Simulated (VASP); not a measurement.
# Ni3Pt (Pm-3m) in VASP: further runs

The runs below take Ni3Pt through single point, with r2SCAN.

Program: VASP 6.6.1. These are calculated values, not measurements. Logs are shortened: lines on timing, memory, paths and dates and some standing lists are left out, and cuts for length are marked.

**1. The cell of the first run**

It takes space group Pm-3m (No. 221, cubic). The conventional cell has a = 3.525 Å, b = 3.525 Å, c = 3.525 Å, α = 90.00°, β = 90.00°, γ = 90.00°. Ni (site symmetry 4/mmm) has 8 Ni at 2.49 Å and 4 Pt at 2.49 Å within 3.3 Å. Pt (site symmetry m-3m) has 12 Ni at 2.49 Å within 3.3 Å.

**2. Single point, r2SCAN, collinear spin, ferromagnetic start**

File POSCAR:

```
Ni3Pt
1.0
    3.5252133641      0.0000000000      0.0000000000
    0.0000000000      3.5252133641      0.0000000000
    0.0000000000      0.0000000000      3.5252133641
Ni Pt
3 1
Direct
    0.5000000000      0.0000000000      0.5000000000
    0.0000000000      0.5000000000      0.5000000000
    0.5000000000      0.5000000000      0.0000000000
    0.0000000000      0.0000000000      0.0000000000
```

File INCAR.step1:

```
PREC = Accurate
ENCUT = 520
ISMEAR = -1
SIGMA = 0.15
LREAL = F
LASPH = T
NELM = 150
ISPIN = 2
MAGMOM = 1.5 1.5 1.5 0
LMAXMIX = 4
NBANDS = 32
GGA = PE
ALGO = Normal
EDIFF = 1E-4
LWAVE = T
LCHARG = F
```

File INCAR.step2:

```
PREC = Accurate
ENCUT = 520
EDIFF = 1E-6
ISMEAR = -1
SIGMA = 0.15
LREAL = F
LASPH = T
NELM = 150
ALGO = Normal
ISIF = 2
LWAVE = F
LCHARG = T
ISPIN = 2
MAGMOM = 1.5 1.5 1.5 0
LORBIT = 11
LMAXMIX = 4
METAGGA = R2SCAN
LMIXTAU = T
LELF = T
LVHAR = T
NBANDS = 32
ISTART = 1
```

File KPOINTS:

```
regular mesh
0
Gamma
  6 6 6
```

Potentials or basis: VASP PAW PBE potentials, release 64 (Ni, Pt).

Launch:

```bash
cat potpaw_PBE.64/Ni/POTCAR potpaw_PBE.64/Pt/POTCAR > POTCAR
cp INCAR.step1 INCAR
mpirun -np 1 vasp_std > vasp.out
cp INCAR.step2 INCAR
mpirun -np 1 vasp_std > vasp.out
```

OUTCAR:

```text
PREC = Accurate
   ENCUT = 520
   EDIFF = 1E-6
   ISMEAR = -1
   LREAL = F
   LASPH = T
   NELM = 150
   ISIF = 2
   ISPIN = 2
   LORBIT = 11
   METAGGA = R2SCAN
   ISTART = 1

 ion  position               nearest neighbor table
   1  0.500  0.000  0.500-   2 2.49   3 2.49   4 2.49   3 2.49   4 2.49   2 2.49   3 2.49   3 2.49
                             2 2.49   4 2.49   4 2.49   2 2.49
   2  0.000  0.500  0.500-   1 2.49   3 2.49   4 2.49   3 2.49   4 2.49   1 2.49   4 2.49   4 2.49
                             1 2.49   3 2.49   3 2.49   1 2.49
   3  0.500  0.500  0.000-   1 2.49   2 2.49   4 2.49   1 2.49   2 2.49   1 2.49   4 2.49   1 2.49
                             2 2.49   4 2.49   2 2.49   4 2.49
   4  0.000  0.000  0.000-   1 2.49   2 2.49   3 2.49   1 2.49   2 2.49   2 2.49   3 2.49   2 2.49
                             1 2.49   3 2.49   1 2.49   3 2.49

  LATTYP: Found a simple cubic cell.
 ALAT       =     3.5252133641

  Lattice vectors:

 A1 = (   3.5252133641,   0.0000000000,   0.0000000000)
 A2 = (   0.0000000000,   3.5252133641,   0.0000000000)
 A3 = (   0.0000000000,   0.0000000000,   3.5252133641)

Analysis of symmetry for initial positions (statically):
=====================================================================
 Subroutine PRICEL returns:
 Original cell was already a primitive cell.

 Routine SETGRP: Setting up the symmetry group for a
 simple cubic supercell.

 Subroutine GETGRP returns: Found 48 space group operations
 (whereof 48 operations were pure point group operations)
 out of a pool of 48 trial point group operations.

The static configuration has the point symmetry O_h .

Analysis of symmetry for dynamics (positions and initial velocities):
=====================================================================
 Subroutine PRICEL returns:
 Original cell was already a primitive cell.

 Routine SETGRP: Setting up the symmetry group for a
 simple cubic supercell.

 Subroutine GETGRP returns: Found 48 space group operations
 (whereof 48 operations were pure point group operations)
 out of a pool of 48 trial point group operations.

The dynamic configuration has the point symmetry O_h .

Analysis of structural, dynamic, and magnetic symmetry:
=====================================================================
 Subroutine PRICEL returns:
 Original cell was already a primitive cell.

 Routine SETGRP: Setting up the symmetry group for a
 simple cubic supercell.

 Subroutine GETGRP returns: Found 48 space group operations
 (whereof 48 operations were pure point group operations)
 out of a pool of 48 trial point group operations.

The overall configuration has the point symmetry O_h .

 Subroutine INISYM returns: Found 48 space group operations
 (whereof 48 operations are pure point group operations),
 and found     1 'primitive' translations

----------------------------------------------------------------------------------------

                                     Primitive cell

  volume of cell :      43.8083

  direct lattice vectors                    reciprocal lattice vectors
     3.525213364  0.000000000  0.000000000     0.283670773  0.000000000  0.000000000
     0.000000000  3.525213364  0.000000000     0.000000000  0.283670773  0.000000000
     0.000000000  0.000000000  3.525213364     0.000000000  0.000000000  0.283670773

  length of vectors
     3.525213364  3.525213364  3.525213364     0.283670773  0.283670773  0.283670773

  position of ions in fractional coordinates (direct lattice)
     0.500000000  0.000000000  0.500000000
     0.000000000  0.500000000  0.500000000
     0.500000000  0.500000000  0.000000000
     0.000000000  0.000000000  0.000000000

  ion indices of the primitive-cell ions
   primitive index   ion index
                 1           1
                 2           2
                 3           3
                 4           4

----------------------------------------------------------------------------------------

 KPOINTS: regular mesh

Automatic generation of k-mesh.
 Grid dimensions read from file:
 generate k-points for:    6    6    6

 Generating k-lattice:

  Cartesian coordinates                     Fractional coordinates (reciprocal lattice)
     0.047278462  0.000000000  0.000000000     0.166666667  0.000000000  0.000000000
     0.000000000  0.047278462  0.000000000     0.000000000  0.166666667  0.000000000
     0.000000000  0.000000000  0.047278462     0.000000000  0.000000000  0.166666667

  Length of vectors
     0.047278462  0.047278462  0.047278462

  Shift w.r.t. Gamma in fractional coordinates (k-lattice)
     0.000000000  0.000000000  0.000000000

 Subroutine IBZKPT returns following result:
 ===========================================

 Found     20 irreducible k-points:

 Following reciprocal coordinates:
            Coordinates               Weight
  0.000000  0.000000  0.000000      1.000000
  0.166667  0.000000  0.000000      6.000000
[... 35 lines left out ...]
   EFERMI_NEDOS =   21; number of points for ismear=-14 and -15
   IALGO  =     38    algorithm
   IMIX   =      4    mixing-type and parameters
     AMIX     =   0.40;   BMIX     =  1.00
     AMIX_MAG =   1.60;   BMIX_MAG =  1.00
  volume/ion in A,a.u.               =      10.95        73.91
  Fermi-wavevector in a.u.,A,eV,Ry     =   1.588215  3.001292 34.319721  2.522428
  Thomas-Fermi vector in A             =   2.687253
   LORBIT       =     11    0 simple, 1 ext, 2 COOP (PROOUT), +10 PAW based schemes
   METAGGA = R2SCAN    functional components
   LHFCALC =     F    Hartree Fock is set to
   AEXX    =    0.0000 exact exchange contribution
   IVDW    =     0    specifies the selected vdW correction
   LEPSILON=     F    determine dielectric tensor
   LRPA    =     F    only Hartree local field effects (RPA)
 spin polarized calculation
  energy-cutoff  :      520.00
  volume of cell :       43.81
 maximum number of plane-waves:      1208
 NGX is ok and might be reduce to    28
   NGX = 13   NGY = 13   NGZ = 13

 number of electron      39.9999983 magnetization       2.6455250

 Free energy of the ion-electron system (eV)
  ---------------------------------------------------
  ext. energy  EPLUGINS =         0.00000000
  ---------------------------------------------------
  free energy    TOTEN  =       -87.62111651 eV

  energy without entropy =      -87.28914107  energy(sigma->0) =      -87.45512879

 E-fermi :  11.2495     XC(G=0): -15.0457

 val. band max:       11.2211670409   @ k =   0.5000   0.3333   0.3333
 cond. band min:      11.2629117744   @ k =   0.5000   0.5000   0.5000
 fundamental gap:      0.0417447336
 Fermi energy:        11.2495266852

 spin component 1

 k-point     1 :       0.0000    0.0000    0.0000
  band No.  band energies     occupation
      1       0.7203      1.00000
      2       4.1702      1.00000
      3       4.1702      1.00000
      4       5.1772      1.00000
      5       5.1772      1.00000
      6       5.1772      1.00000
[... 24 lines left out ...]
     31      27.7688      0.00000
     32      27.7688      0.00000
[... 633 lines left out ...]
      1       4.2751      1.00000
      2       4.2751      1.00000
      3       4.2751      1.00000
      4       5.1551      1.00000
      5       7.2374      1.00000
      6       7.2374      1.00000
[... 24 lines left out ...]
     31      31.5576      0.00000
     32      32.4002      0.00000
 Fermi energy:        11.2495266852

 spin component 2

 k-point     1 :       0.0000    0.0000    0.0000
  band No.  band energies     occupation
      1       0.5729      1.00000
      2       4.4067      1.00000
      3       4.4067      1.00000
      4       5.8140      1.00000
      5       5.8140      1.00000
      6       5.8140      1.00000
[... 24 lines left out ...]
     31      27.8227      0.00000
     32      27.8227      0.00000
[... 634 lines left out ...]
      2       4.5783      1.00000
      3       4.5783      1.00000
      4       5.8558      1.00000
      5       7.8486      1.00000
      6       7.8486      1.00000
[... 24 lines left out ...]
     31      31.5093      0.00000
     32      32.3069      0.00000

------------------------ aborting loop because EDIFF is reached ----------------------------------------

  FORCE on cell =-STRESS in cart. coord.  units (eV):
  Direction    XX          YY          ZZ          XY          YZ          ZX
  --------------------------------------------------------------------------------------
  -------------------------------------------------------------------------------------
  Total        6.4381124      6.4381124      6.4381124     -0.0000000      0.0000000     -0.0000000
  in kB      235.4577071    235.4577071    235.4577071     -0.0000000      0.0000000     -0.0000000
  external PRESSURE =     235.4577071 kB  Pullay stress =       0.0000000 kB

 VOLUME and BASIS-vectors are now :
 -----------------------------------------------------------------------------
  energy-cutoff  :      520.00
  volume of cell :       43.81
      direct lattice vectors                 reciprocal lattice vectors
     3.525213364  0.000000000  0.000000000     0.283670773  0.000000000  0.000000000
     0.000000000  3.525213364  0.000000000     0.000000000  0.283670773  0.000000000
     0.000000000  0.000000000  3.525213364     0.000000000  0.000000000  0.283670773

 POSITION                                       TOTAL-FORCE (eV/Angst)
 -----------------------------------------------------------------------------------
      1.76261      0.00000      1.76261         0.000000      0.000000      0.000000
      0.00000      1.76261      1.76261         0.000000      0.000000      0.000000
      1.76261      1.76261      0.00000         0.000000      0.000000      0.000000
      0.00000      0.00000      0.00000         0.000000      0.000000      0.000000
 -----------------------------------------------------------------------------------
    total drift:                                0.000000      0.000000      0.000000

  FREE ENERGIE OF THE ION-ELECTRON SYSTEM (eV)
  ---------------------------------------------------
  free  energy   TOTEN  =       -87.6211165106 eV

  energy  without entropy=      -87.2891410692  energy(sigma->0) =      -87.45512879

 total charge

# of ion       s       p       d       tot
------------------------------------------
    1        0.523   0.591   8.369   9.482
    2        0.523   0.591   8.369   9.482
    3        0.523   0.591   8.369   9.482
    4        0.798   0.774   8.151   9.724
--------------------------------------------------
tot          2.366   2.546  33.257  38.169

 magnetization (x)

# of ion       s       p       d       tot
------------------------------------------
    1       -0.005  -0.026   0.815   0.784
    2       -0.005  -0.026   0.815   0.784
    3       -0.005  -0.026   0.815   0.784
    4       -0.008  -0.047   0.380   0.325
--------------------------------------------------
tot         -0.022  -0.125   2.824   2.677
```

It took 4.2 min on 1 thread of Intel Xeon Platinum 8259CL at 2.50GHz (Skylake/Cascade Lake), shared host; peak memory 0.21 GiB.

What came out:

| Property | Result |
| --- | --- |
| Free energy | -87.6211 eV |
| Pressure | 23.5 GPa |
| Net moment | 2.65 μB per cell |
| Site moments | Ni +0.78; Pt +0.33 μB |
| Valence electrons inside the program's atomic spheres | Ni 9.48; Pt 9.72 |

Caveat: the cell stands under pressure; the PAW data sets were made with another functional, which shifts forces and pressure a little; spin-orbit coupling is left out, which moves the levels of the heavy elements.

**3. Single point, r2SCAN, collinear spin, ferromagnetic start**

This run uses another cell than the first one, of 11.27 Å³/atom.

File POSCAR:

```
Ni3Pt
1.0
    3.5589495131      0.0000000000      0.0000000000
    0.0000000000      3.5589495131      0.0000000000
    0.0000000000      0.0000000000      3.5589495131
Ni Pt
3 1
Direct
    0.5000000000      0.0000000000      0.5000000000
    0.0000000000      0.5000000000      0.5000000000
    0.5000000000      0.5000000000      0.0000000000
    0.0000000000      0.0000000000      0.0000000000
```

File INCAR.step1:

```
PREC = Accurate
ENCUT = 520
ISMEAR = -1
SIGMA = 0.15
LREAL = False
LASPH = True
NELM = 150
ISPIN = 2
MAGMOM = 1.5 1.5 1.5 0
LMAXMIX = 4
NBANDS = 32
GGA = PE
ALGO = Normal
EDIFF = 1E-4
LWAVE = True
LCHARG = False
```

File INCAR.step2:

```
PREC = Accurate
ENCUT = 520
EDIFF = 1E-6
ISMEAR = -1
SIGMA = 0.15
LREAL = False
LASPH = True
NELM = 150
ALGO = Normal
ISIF = 2
LWAVE = False
LCHARG = False
ISPIN = 2
MAGMOM = 1.5 1.5 1.5 0
LORBIT = 11
LMAXMIX = 4
METAGGA = R2SCAN
LMIXTAU = True
NBANDS = 32
ISTART = 1
```

KPOINTS is that of step 2.

Potentials or basis: VASP PAW PBE potentials, release 64 (Ni, Pt).

Launch:

```bash
cat potpaw_PBE.64/Ni/POTCAR potpaw_PBE.64/Pt/POTCAR > POTCAR
cp INCAR.step1 INCAR
mpirun -np 1 vasp_std > vasp.out
cp INCAR.step2 INCAR
mpirun -np 1 vasp_std > vasp.out
```

Run time: 5.2 min. Hardware: 1 thread of Intel Xeon Platinum 8259CL at 2.50GHz (Skylake/Cascade Lake), shared host; peak memory 0.21 GiB.

It converged, with:

* Free energy: -87.7722 eV
* Pressure: 14.6 GPa
* Net moment: 2.72 μB per cell
* Site moments: Ni +0.81; Pt +0.33 μB
* Valence electrons inside the program's atomic spheres: Ni 9.42; Pt 9.65

Levels at points of the mesh, in eV from the Fermi level:
Spin up:
| k point | band 17 | band 18 | band 19 | band 20 | band 21 | band 22 | band 23 | band 24 | band 25 | band 26 |
| --- | --- | --- | --- | --- | --- | --- | --- | --- | --- | --- |
| (0.00, 0.00, 0.00) | -0.58 | -0.58 | -0.19 | -0.19 | -0.19 | 2.33 | 2.33 | 2.33 | 8.84 | 11.36 |
| (0.50, 0.00, 0.00) | -1.93 | -1.77 | -1.48 | -1.12 | -1.08 | -0.23 | 7.90 | 7.90 | 9.08 | 9.08 |
| (0.50, 0.50, 0.00) | -2.19 | -1.96 | -1.79 | -1.79 | 0.50 | 0.50 | 1.09 | 2.31 | 10.87 | 12.17 |
| (0.50, 0.50, 0.50) | -0.68 | -0.68 | -0.67 | -0.67 | -0.67 | -0.41 | -0.41 | -0.41 | 4.77 | 7.23 |
Spin down:
| k point | band 15 | band 16 | band 17 | band 18 | band 19 | band 20 | band 21 | band 22 | band 23 | band 24 |
| --- | --- | --- | --- | --- | --- | --- | --- | --- | --- | --- |
| (0.00, 0.00, 0.00) | 0.20 | 0.38 | 0.38 | 0.38 | 1.09 | 1.09 | 1.09 | 2.16 | 2.16 | 2.16 |
| (0.50, 0.00, 0.00) | -0.99 | -0.99 | -0.81 | -0.81 | -0.54 | -0.44 | 0.38 | 1.07 | 8.17 | 8.17 |
| (0.50, 0.50, 0.00) | -1.37 | -1.37 | -0.65 | -0.65 | -0.59 | -0.58 | 1.41 | 1.41 | 2.10 | 2.76 |
| (0.50, 0.50, 0.50) | -0.54 | -0.54 | 0.02 | 0.02 | 0.02 | 0.38 | 0.38 | 0.38 | 0.57 | 0.57 |

Caveat: the cell stands under pressure; the PAW data sets were made with another functional, which shifts forces and pressure a little; spin-orbit coupling is left out, which moves the levels of the heavy elements.

**4. Single point, r2SCAN, collinear spin, ferromagnetic start**

This run uses another cell than the first one, of 11.59 Å³/atom.

File POSCAR:

```
Ni3Pt
1.0
    3.5920579214      0.0000000000      0.0000000000
    0.0000000000      3.5920579214      0.0000000000
    0.0000000000      0.0000000000      3.5920579214
Ni Pt
3 1
Direct
    0.5000000000      0.0000000000      0.5000000000
    0.0000000000      0.5000000000      0.5000000000
    0.5000000000      0.5000000000      0.0000000000
    0.0000000000      0.0000000000      0.0000000000
```

File INCAR.step1:

```
PREC     = Accurate       # precision mode
ENCUT    = 520            # plane-wave cutoff, eV
ISMEAR   = -1             # smearing method
SIGMA    = 0.15           # smearing width, eV
LREAL    = False          # projectors in reciprocal space
LASPH    = True           # aspherical terms in the spheres
NELM     = 150            # most SCF steps
ISPIN    = 2              # spin polarisation
MAGMOM   = 1.5 1.5 1.5 0  # initial moments
LMAXMIX  = 4              # l up to which the mixer works
NBANDS   = 32             # bands
GGA      = PE             # functional
ALGO     = Normal         # electronic algorithm
EDIFF    = 1E-4           # SCF threshold, eV
LWAVE    = True           # write WAVECAR
LCHARG   = False          # write CHGCAR
```

File INCAR.step2:

```
PREC     = Accurate       # precision mode
ENCUT    = 520            # plane-wave cutoff, eV
EDIFF    = 1E-7           # SCF threshold, eV
ISMEAR   = -1             # smearing method
SIGMA    = 0.15           # smearing width, eV
LREAL    = False          # projectors in reciprocal space
LASPH    = True           # aspherical terms in the spheres
NELM     = 150            # most SCF steps
ALGO     = Normal         # electronic algorithm
ISIF     = 2              # what is computed and relaxed
LWAVE    = False          # write WAVECAR
LCHARG   = True           # write CHGCAR
ISPIN    = 2              # spin polarisation
MAGMOM   = 1.5 1.5 1.5 0  # initial moments
LORBIT   = 11             # projections on sites
LMAXMIX  = 4              # l up to which the mixer works
METAGGA  = R2SCAN         # meta-GGA
LMIXTAU  = True         
LELF     = True           # ELF
LVHAR    = True         
NBANDS   = 32             # bands
ISTART   = 1
```

KPOINTS is that of step 3.

Launch:

```bash
cat potpaw_PBE.64/Ni/POTCAR potpaw_PBE.64/Pt/POTCAR > POTCAR
cp INCAR.step1 INCAR
mpirun -np 1 vasp_std > vasp.out
cp INCAR.step2 INCAR
mpirun -np 1 vasp_std > vasp.out
```

Wall time 5.2 min (1 thread of Intel Xeon Platinum 8259CL at 2.50GHz (Skylake/Cascade Lake), shared host); peak memory 0.21 GiB.

Results (log left out):

- Free energy: -87.8578 eV
- Pressure: 7.0 GPa
- Net moment: 2.77 μB per cell
- Site moments: Ni +0.83; Pt +0.33 μB
- Valence electrons inside the program's atomic spheres: Ni 9.36; Pt 9.58

Levels at points of the mesh, in eV from the Fermi level:
Spin up:
```
           k point  band 17  band 18  band 19  band 20  band 21  band 22  band 23  band 24  band 25  band 26
(0.00, 0.00, 0.00)    -0.61    -0.61    -0.25    -0.25    -0.25     2.32     2.32     2.32     8.59    11.02
(0.50, 0.00, 0.00)    -1.91    -1.75    -1.48    -1.13    -1.11    -0.29     7.74     7.74     8.89     8.89
(0.50, 0.50, 0.00)    -2.18    -1.96    -1.79    -1.79     0.43     0.43     0.99     2.22    10.67    11.96
(0.50, 0.50, 0.50)    -0.73    -0.71    -0.71    -0.71    -0.62    -0.35    -0.35    -0.35     4.54     6.97
```
Spin down:
| k point | band 17 | band 18 | band 19 | band 20 | band 21 | band 22 |
| --- | --- | --- | --- | --- | --- | --- |
| (0.00, 0.00, 0.00) | 0.38 | 0.38 | 1.06 | 1.06 | 1.06 | 2.14 |
| (0.50, 0.00, 0.00) | -0.75 | -0.75 | -0.53 | -0.45 | 0.38 | 1.04 |
| (0.50, 0.50, 0.00) | -0.61 | -0.61 | -0.55 | -0.52 | 1.36 | 1.36 |
| (0.50, 0.50, 0.50) | 0.03 | 0.03 | 0.03 | 0.36 | 0.36 | 0.36 |

Caveat: the cell stands under pressure; the PAW data sets were made with another functional, which shifts forces and pressure a little; spin-orbit coupling is left out, which moves the levels of the heavy elements.

**5. Overview**

```tsv
cell	gap on the mesh (eV)	pressure (GPa)	moment (μB)
a = 3.525 Å, 4 atoms	none	23.5	2.65
a = 3.559 Å, 4 atoms	none	14.6	2.72
a = 3.592 Å, 4 atoms	none	7.0	2.77
```

Alike in all rows: task single point; level r2SCAN; potentials or basis VASP PAW PBE potentials, release 64 (Ni, Pt); spin collinear, ferromagnetic start; k mesh 6 × 6 × 6; cutoff (eV) 520; smearing fermi-dirac 0.15 eV.

Caveats: the cell stands under pressure; the PAW data sets were made with another functional, which shifts forces and pressure a little; spin-orbit coupling is left out, which moves the levels of the heavy elements.

Absolute energies hang on the potentials; compare differences alone.

The gap in the log of VASP goes by the Fermi energy; the results here count the filled bands.